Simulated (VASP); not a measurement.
# Si (P3m1) in VASP: a series of runs

Runs on Si. Level: r2SCAN. Tasks: single point.

All numbers are computed with VASP 6.6.1; they aren't measurements. Logs are shortened: lines on timing, memory, paths and dates and some standing lists are left out, and cuts for length are marked.

## 1. The cell of the first run

It takes space group P3m1 (No. 156, trigonal). Conventional cell: a = 3.832 Å, b = 3.832 Å, c = 6.342 Å, α = 90.00°, β = 90.00°, γ = 120.00°. Si (site symmetry 3m) has 4 Si at 2.24 to 2.82 Å within 3.0 Å. Within 3.1 Å of Si (site symmetry 3m) lie 4 Si at 2.35 to 2.37 Å. Si (site symmetry 3m) has 4 Si at 2.35 to 2.82 Å within 3.1 Å. Si (site symmetry 3m) has 4 Si at 2.24 to 2.37 Å within 3.0 Å.

## 2. Single point, r2SCAN (atom 1 (Si) moved -0.450 Å along Cartesian [0 0 1])

The input, POSCAR:

```
Si
1.0
    3.8319083582      0.0000000000      0.0000000000
   -1.9159541791      3.3185299832      0.0000000000
    0.0000000000      0.0000000000      6.3418199288
Si
4
Direct
    0.3333333333      0.6666666667     -0.0078666708
    0.6666666667      0.3333333333      0.5630908785
    0.3333333333      0.6666666667      0.4369091215
    0.6666666667      0.3333333333      0.9369091215
```

The input, INCAR.step1:

```
PREC = Accurate
ENCUT = 520
ISMEAR = 0
SIGMA = 0.05
LREAL = False
LASPH = True
NELM = 80
NBANDS = 16
GGA = PE
ALGO = Normal
EDIFF = 1E-4
LWAVE = True
LCHARG = False
```

The input, INCAR.step2:

```
PREC = Accurate
ENCUT = 520
EDIFF = 1E-6
ISMEAR = 0
SIGMA = 0.05
LREAL = False
LASPH = True
NELM = 80
ALGO = Normal
ISIF = 2
LWAVE = False
LCHARG = False
METAGGA = R2SCAN
LMIXTAU = True
NBANDS = 16
ISTART = 1
```

The input, KPOINTS:

```
Automatic mesh
0
Gamma
  12 12 4
```

Potentials or basis: VASP PAW PBE potentials, release 64 (Si).

The run is started by

```sh
> cat potpaw_PBE.64/Si/POTCAR > POTCAR
> cp INCAR.step1 INCAR
> mpirun -np 1 vasp_std > vasp.out
> cp INCAR.step2 INCAR
> mpirun -np 1 vasp_std > vasp.out
```

OUTCAR:

```text
PREC = Accurate
   ENCUT = 520
   EDIFF = 1E-6
   ISMEAR = 0
   LREAL = False
   LASPH = True
   NELM = 80
   ISIF = 2
   METAGGA = R2SCAN
   ISTART = 1

 ion  position               nearest neighbor table
   1  0.333  0.667  0.992-   4 2.24   4 2.24   4 2.24   3 2.82
   2  0.667  0.333  0.563-   3 2.35   3 2.35   3 2.35   4 2.37
   3  0.333  0.667  0.437-   2 2.35   2 2.35   2 2.35   1 2.82
   4  0.667  0.333  0.937-   1 2.24   1 2.24   1 2.24   2 2.37

  LATTYP: Found a hexagonal cell.
 ALAT       =     3.8319083582
 C/A-ratio  =     1.6550030262

  Lattice vectors:

 A1 = (   3.8319083582,   0.0000000000,   0.0000000000)
 A2 = (  -1.9159541791,   3.3185299832,   0.0000000000)
 A3 = (   0.0000000000,   0.0000000000,   6.3418199288)

Analysis of symmetry for initial positions (statically):
=====================================================================
 Subroutine PRICEL returns:
 Original cell was already a primitive cell.

 Routine SETGRP: Setting up the symmetry group for a
 hexagonal supercell.

 Subroutine GETGRP returns: Found  6 space group operations
 (whereof  6 operations were pure point group operations)
 out of a pool of 24 trial point group operations.

The static configuration has the point symmetry C_3v.

Analysis of symmetry for dynamics (positions and initial velocities):
=====================================================================
 Subroutine PRICEL returns:
 Original cell was already a primitive cell.

 Routine SETGRP: Setting up the symmetry group for a
 hexagonal supercell.

 Subroutine GETGRP returns: Found  6 space group operations
 (whereof  6 operations were pure point group operations)
 out of a pool of 24 trial point group operations.

The dynamic configuration has the point symmetry C_3v.

 Subroutine INISYM returns: Found  6 space group operations
 (whereof  6 operations are pure point group operations),
 and found     1 'primitive' translations

----------------------------------------------------------------------------------------

                                     Primitive cell

  volume of cell :      80.6445

  direct lattice vectors                    reciprocal lattice vectors
     3.831908358  0.000000000  0.000000000     0.260966575  0.150669122  0.000000000
    -1.915954179  3.318529983  0.000000000     0.000000000  0.301338245  0.000000000
     0.000000000  0.000000000  6.341819929     0.000000000  0.000000000  0.157683443

  length of vectors
     3.831908358  3.831908358  6.341819929     0.301338245  0.301338245  0.157683443

  position of ions in fractional coordinates (direct lattice)
     0.333333333  0.666666667  0.992133329
     0.666666667  0.333333333  0.563090878
     0.333333333  0.666666667  0.436909122
     0.666666667  0.333333333  0.936909122

  ion indices of the primitive-cell ions
   primitive index   ion index
                 1           1
                 2           2
                 3           3
                 4           4

----------------------------------------------------------------------------------------

 KPOINTS: Automatic mesh

Automatic generation of k-mesh.
 Grid dimensions read from file:
 generate k-points for:   12   12    4

 Generating k-lattice:

  Cartesian coordinates                     Fractional coordinates (reciprocal lattice)
     0.021747215  0.012555760  0.000000000     0.083333333  0.000000000  0.000000000
     0.000000000  0.025111520  0.000000000     0.000000000  0.083333333  0.000000000
     0.000000000  0.000000000  0.039420861     0.000000000  0.000000000  0.250000000

  Length of vectors
     0.025111520  0.025111520  0.039420861

  Shift w.r.t. Gamma in fractional coordinates (k-lattice)
     0.000000000  0.000000000  0.000000000

 Subroutine IBZKPT returns following result:
 ===========================================

 Found     69 irreducible k-points:

 Following reciprocal coordinates:
            Coordinates               Weight
  0.000000  0.000000  0.000000      1.000000
  0.083333  0.000000  0.000000      6.000000
  0.166667 -0.000000  0.000000      6.000000
  0.250000  0.000000  0.000000      6.000000
  0.333333 -0.000000  0.000000      6.000000
  0.416667  0.000000  0.000000      6.000000
[... 16 lines left out ...]
  0.166667 -0.000000  0.250000      6.000000
  0.000000  0.166667  0.250000      6.000000
 [... further k-points ...]
   k-points           NKPTS =     69   k-points in BZ     NKDIM =     69   number of bands    NBANDS=     16
   number of dos      NEDOS =    301   number of ions     NIONS =      4
   total plane-waves  NPLWV =  37632
   dimension x,y,z NGX =    28 NGY =   28 NGZ =   48
   dimension x,y,z NGXF=    56 NGYF=   56 NGZF=   96
   ions per type =               4
   NGX,Y,Z   is equivalent  to a cutoff of  12.15, 12.15, 12.58 a.u.
   NGXF,Y,Z  is equivalent  to a cutoff of  24.30, 24.30, 25.17 a.u.
 SYSTEM =  unknown system
   PREC   = accura    normal or accurate (medium, high low for compatibility)
   ISTART =      1    job   : 0-new  1-cont  2-samecut
   ICHARG =      0    charge: 1-file 2-atom 10-const
   ISPIN  =      1    spin polarized calculation?
   LNONCOLLINEAR =      F non collinear calculations
   LSORBIT =      F    spin-orbit coupling
   LASPH  =      T    aspherical Exc in radial PAW
   ENCUT  =  520.0 eV  38.22 Ry    6.18 a.u.   7.12  7.12 11.79*2*pi/ulx,y,z
   NELM   =     80;   NELMIN=  2; NELMDL=  0     # of ELM steps
   EDIFF  = 0.1E-05   stopping-criterion for ELM
   LREAL  =      F    real-space projection
   EDIFFG = 0.1E-04   stopping-criterion for IOM
   NSW    =      0    number of steps for IOM
   IBRION =     -1    ionic relax: 0-MD 1-quasi-New 2-CG
   NFREE  =      0    steps in history (QN), initial steepest desc. (CG)
   ISIF   =      2    stress and relaxation
   ISYM   =      2    0-nonsym 1-usesym 2-fastsym
   POTIM  = 0.5000    time-step for ionic-motion
   TEBEG  =    0.0;   TEEND  =   0.0 temperature during run
   PSTRESS=    0.0 pullay stress
   NELECT =      16.0000    total number of electrons
   NUPDOWN=      -1.0000    fix difference up-down
   EMIN   =  10.00;   EMAX   =-10.00  energy-range for DOS
   EFERMI =   0.00;   METHOD = LEGACY
   ISMEAR =     0;   SIGMA  =   0.05  broadening in eV -4-tet -1-fermi 0-gaus
   EFERMI_NEDOS =   21; number of points for ismear=-14 and -15
   IALGO  =     38    algorithm
   IMIX   =      4    mixing-type and parameters
     AMIX     =   0.40;   BMIX     =  1.00
     AMIX_MAG =   1.60;   BMIX_MAG =  1.00
  volume/ion in A,a.u.               =      20.16       136.05
  Fermi-wavevector in a.u.,A,eV,Ry     =   0.954824  1.804355 12.404275  0.911688
  Thomas-Fermi vector in A             =   2.083606
   LORBIT       =      0    0 simple, 1 ext, 2 COOP (PROOUT), +10 PAW based schemes
   METAGGA = R2SCAN    functional components
   LHFCALC =     F    Hartree Fock is set to
   AEXX    =    0.0000 exact exchange contribution
   IVDW    =     0    specifies the selected vdW correction
   LEPSILON=     F    determine dielectric tensor
   LRPA    =     F    only Hartree local field effects (RPA)
 non-spin polarized calculation
 Gauss-broadening in eV      SIGMA  =   0.05
  energy-cutoff  :      520.00
  volume of cell :       80.64
 maximum number of plane-waves:      2208
   NGX = 15   NGY = 15   NGZ = 23

 number of electron      16.0000000 magnetization

 Free energy of the ion-electron system (eV)
  ---------------------------------------------------
  ext. energy  EPLUGINS =         0.00000000
  ---------------------------------------------------
  free energy    TOTEN  =       -34.06860300 eV

  energy without entropy =      -34.06821285  energy(sigma->0) =      -34.06840793

 E-fermi :   6.2289     XC(G=0):  -9.8320

 val. band max:        6.2141396294   @ k =   0.5000   0.0000   0.2500
 cond. band min:       6.3022748916   @ k =   0.0000   0.4167   0.2500
 fundamental gap:      0.0881352622
 Fermi energy:         6.2289332645

 k-point     1 :       0.0000    0.0000    0.0000
  band No.  band energies     occupation
      1      -7.1443      2.00000
      2      -4.6600      2.00000
      3      -0.8641      2.00000
      4       3.6623      2.00000
      5       3.6623      2.00000
      6       5.6829      2.00000
[... 8 lines left out ...]
     15      10.0728      0.00000
     16      12.4928      0.00000

 k-point     2 :       0.0833    0.0000    0.0000
  band No.  band energies     occupation
      1      -7.0581      2.00000
      2      -4.5731      2.00000
      3      -0.8085      2.00000
      4       2.9873      2.00000
      5       3.5007      2.00000
      6       5.0535      2.00000
[... 8 lines left out ...]
     15      10.6235      0.00000
     16      11.8479      0.00000

 k-point     3 :       0.1667   -0.0000    0.0000
  band No.  band energies     occupation
      1      -6.8014      2.00000
      2      -4.3144      2.00000
      3      -0.6805      2.00000
      4       1.7706      2.00000
      5       3.1327      2.00000
      6       3.8186      2.00000
[... 8 lines left out ...]
     15      11.0231      0.00000
     16      12.0999      0.00000

 k-point     4 :       0.2500    0.0000    0.0000
  band No.  band energies     occupation
      1      -6.3819      2.00000
      2      -3.8908      2.00000
      3      -0.7449      2.00000
      4       0.8099      2.00000
      5       2.4860      2.00000
      6       2.7354      2.00000
[... 8 lines left out ...]
     15      11.5421      0.00000
     16      12.8865      0.00000
[... 324 lines left out ...]
 k-point    22 :       0.0000    0.0833    0.2500
  band No.  band energies     occupation
      1      -6.9238      2.00000
      2      -5.0017      2.00000
      3       0.0630      2.00000
      4       3.0752      2.00000
      5       3.5725      2.00000
      6       4.5052      2.00000
[... 8 lines left out ...]
     15      11.0574      0.00000
     16      12.7812      0.00000

 k-point    23 :       0.1667   -0.0000    0.2500
  band No.  band energies     occupation
      1      -6.6676      2.00000
      2      -4.7449      2.00000
      3       0.1402      2.00000
      4       1.9055      2.00000
      5       3.2098      2.00000
      6       3.4494      2.00000
[... 8 lines left out ...]
     15      11.4276      0.00000
     16      12.7287      0.00000

 k-point    24 :       0.0000    0.1667    0.2500
  band No.  band energies     occupation
      1      -6.6676      2.00000
      2      -4.7449      2.00000
      3       0.1385      2.00000
      4       1.9185      2.00000
      5       3.2088      2.00000
      6       3.4212      2.00000
[... 8 lines left out ...]
     15      11.8133      0.00000
     16      12.5249      0.00000

 [... further k-points ...]
[... 5 lines left out ...]
  --------------------------------------------------------------------------------------
  -------------------------------------------------------------------------------------
  Total        2.4538027      2.4538027     -1.5824757     -0.0000000      0.0000000      0.0000000
  in kB       48.7500942     48.7500942    -31.4393007     -0.0000000      0.0000000      0.0000000
  external PRESSURE =      22.0202959 kB  Pullay stress =       0.0000000 kB

 VOLUME and BASIS-vectors are now :
 -----------------------------------------------------------------------------
  energy-cutoff  :      520.00
  volume of cell :       80.64
      direct lattice vectors                 reciprocal lattice vectors
     3.831908358  0.000000000  0.000000000     0.260966575  0.150669122  0.000000000
    -1.915954179  3.318529983  0.000000000     0.000000000  0.301338245  0.000000000
     0.000000000  0.000000000  6.341819929     0.000000000  0.000000000  0.157683443

 POSITION                                       TOTAL-FORCE (eV/Angst)
 -----------------------------------------------------------------------------------
     -0.00000      2.21235      6.29193         0.000000      0.000000      3.227505
      1.91595      1.10618      3.57102         0.000000      0.000000     -0.801988
     -0.00000      2.21235      2.77080        -0.000000     -0.000000     -1.234942
      1.91595      1.10618      5.94171        -0.000000      0.000000     -1.190575
 -----------------------------------------------------------------------------------
    total drift:                               -0.000001      0.000000     -0.000303

  FREE ENERGIE OF THE ION-ELECTRON SYSTEM (eV)
  ---------------------------------------------------
  free  energy   TOTEN  =       -34.0686030036 eV

  energy  without entropy=      -34.0682128537  energy(sigma->0) =      -34.06840793
```

It took 3 min on 1 thread of Intel Xeon 6975P-C, shared host; peak memory 0.22 GiB.

What came out:

| Item | Value |
| --- | --- |
| Free energy | -34.0686 eV |
| Pressure | 2.2 GPa |
| Largest force | 3.228 eV/Å |
| Band gap on the k mesh | zero (bands 8 and 9 overlap by 0.44 eV) |

Forces on the atoms (eV/Å):
```
Si   0.000  0.000  3.228
Si   0.000  0.000 -0.802
Si   0.000  0.000 -1.235
Si   0.000  0.000 -1.191
```

Caveat: the cell differs from its parent crystal (atom 1 (Si) moved -0.450 Å along Cartesian [0 0 1]); semilocal functionals underestimate gaps, so a narrow gap can read as zero; the PAW data sets were made with another functional, which shifts forces and pressure a little.

[end of part 1 of 2]
